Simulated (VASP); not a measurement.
# InAs, elastic tensor: which settings are enough?

InAs, F-43m (no. 216), 2 atoms in the cell. LDA, elastic tensor by finite differences; PAW potentials In_d, As (LDA set). VASP 6.6.1.

Wanted: bulk modulus within 1.5 %; shear modulus within 3 %; lowest eigenvalue of the elastic tensor within 5 %.

Geometry: relaxed with this functional.

POSCAR:
```
InAs
1.0
    0.0000000000      3.0161013825      3.0161013825
    3.0161013825      0.0000000000      3.0161013825
    3.0161013825      3.0161013825      0.0000000000
In As
1 1
Direct
    0.0000000000      0.0000000000      0.0000000000
    0.7500000000      0.7500000000      0.7500000000
```

The series start from Plane-wave cutoff (eV): 360; k mesh: 8x8x8; SCF threshold (eV): 1e-7; Precision mode: Accurate; Displacements: NFREE 2, POTIM 0.015. Each series keeps the choices made before it, and each single choice may use up half of a tolerance.

## Plane-wave cutoff (eV)

| Plane-wave cutoff (eV) | Bulk modulus (GPa) | Shear modulus (GPa) | Lowest eigenvalue of the elastic tensor (GPa) | Time (s) |
|---|---|---|---|---|
| 240 | 69.55 | 31.53 | 39.18 | 64 |
| 290 | 59.03 | 24.83 | 32.63 | 76 |
| 360 | 61.67 | 26.54 | 34.68 | 139 |
| 430 | 60.65 | 25.78 | 33.87 | 182 |
| 530 (reference) | 60.45 | 25.65 | 33.71 | 172 |

Chosen: 430, the loosest value from which every tighter one stays within half of the tolerance.

## k mesh

| k mesh | Bulk modulus (GPa) | Shear modulus (GPa) | Lowest eigenvalue of the elastic tensor (GPa) | Time (s) |
|---|---|---|---|---|
| 6x6x6 | 60.81 | 21.74 | 27.35 | 99 |
| 8x8x8 | 60.65 | 25.78 | 33.87 | 182 |
| 10x10x10 (reference) | 60.56 | 27.07 | 35.47 | 323 |

Chosen: 10x10x10; the next looser run is off by more than half of the tolerance, so convergence isn't shown beyond this value.

## SCF threshold (eV)

| SCF threshold (eV) | Bulk modulus (GPa) | Shear modulus (GPa) | Lowest eigenvalue of the elastic tensor (GPa) | Time (s) |
|---|---|---|---|---|
| 1e-6 | 59.82 | 26.69 | 35.09 | 324 |
| 1e-7 | 60.56 | 27.07 | 35.47 | 323 |
| 1e-8 (reference) | 60.52 | 27.13 | 35.43 | 376 |

Chosen: 1e-7.

## Precision mode

| Precision mode | Bulk modulus (GPa) | Shear modulus (GPa) | Lowest eigenvalue of the elastic tensor (GPa) | Time (s) |
|---|---|---|---|---|
| Accurate | 60.56 | 27.07 | 35.47 | 323 |
| Normal | 60.54 | 27.06 | 35.56 | 136 |
| Single | 61.04 | 27.29 | 34.73 | 326 |

Chosen: Normal, the fastest of those that stay within half of the tolerance.

## Displacements

| Displacements | Bulk modulus (GPa) | Shear modulus (GPa) | Lowest eigenvalue of the elastic tensor (GPa) | Time (s) |
|---|---|---|---|---|
| NFREE 2, POTIM 0.015 | 60.54 | 27.06 | 35.56 | 136 |
| NFREE 4 | 60.44 | 26.97 | 35.45 | 300 |
| NFREE 1 | 58.98 | 27.79 | 35.97 | 77 |

Chosen: NFREE 2, POTIM 0.015; no other choice that stays within half of the tolerance saves 30 % of the time.

## All choices together

| Input | Bulk modulus (GPa) | Shear modulus (GPa) | Lowest eigenvalue of the elastic tensor (GPa) | Time (s) |
|---|---|---|---|---|
| program defaults, k mesh 4x4x4 (naive) | 69.89 | 26.29 | 31.04 | 5.7 |
| chosen settings | 60.54 | 27.06 | 35.56 | 136 |
| reference settings throughout | 60.32 | 27 | 35.24 | 331 |

The chosen settings stay within the tolerance of the reference run, but the reference itself isn't shown to be converged in: k mesh.

## The input

INCAR:
```
PREC = Normal
ENCUT = 430
EDIFF = 1E-7
ISMEAR = 0
SIGMA = 0.02
LREAL = F
LASPH = T
ALGO = Normal
NELM = 120
LWAVE = F
LCHARG = F
GGA = CA
IBRION = 6
NFREE = 2
POTIM = 0.015
NSW = 1
ISIF = 3
KPAR = 2
```

KPOINTS:
```
Automatic mesh
0
Gamma
  10 10 10
  0 0 0
```

Commands:
```
cat potpaw_LDA.64/In_d/POTCAR potpaw_LDA.64/As/POTCAR > POTCAR
mpirun -np 2 vasp_std > vasp.out
```

Limits: this mesh shows next to no band gap under this functional, though the smearing is one for insulators; the cell was relaxed beforehand at a higher cutoff and on a dense mesh; whether these settings would do for relaxing it wasn't tried.

The chosen input took VASP 6.6.1 136 s on 2 cores (Intel Xeon 6975P-C (Granite Rapids)), a shared host.

## An input that fails: cutoff far too low

It runs to its end, but against the unchanged starting input it is off by 1587 % in the bulk modulus, 1226 % in the shear modulus, 928 % in the lowest eigenvalue of the elastic tensor.

Changes against the starting input:
```
- ENCUT = 360
+ ENCUT = 140
```
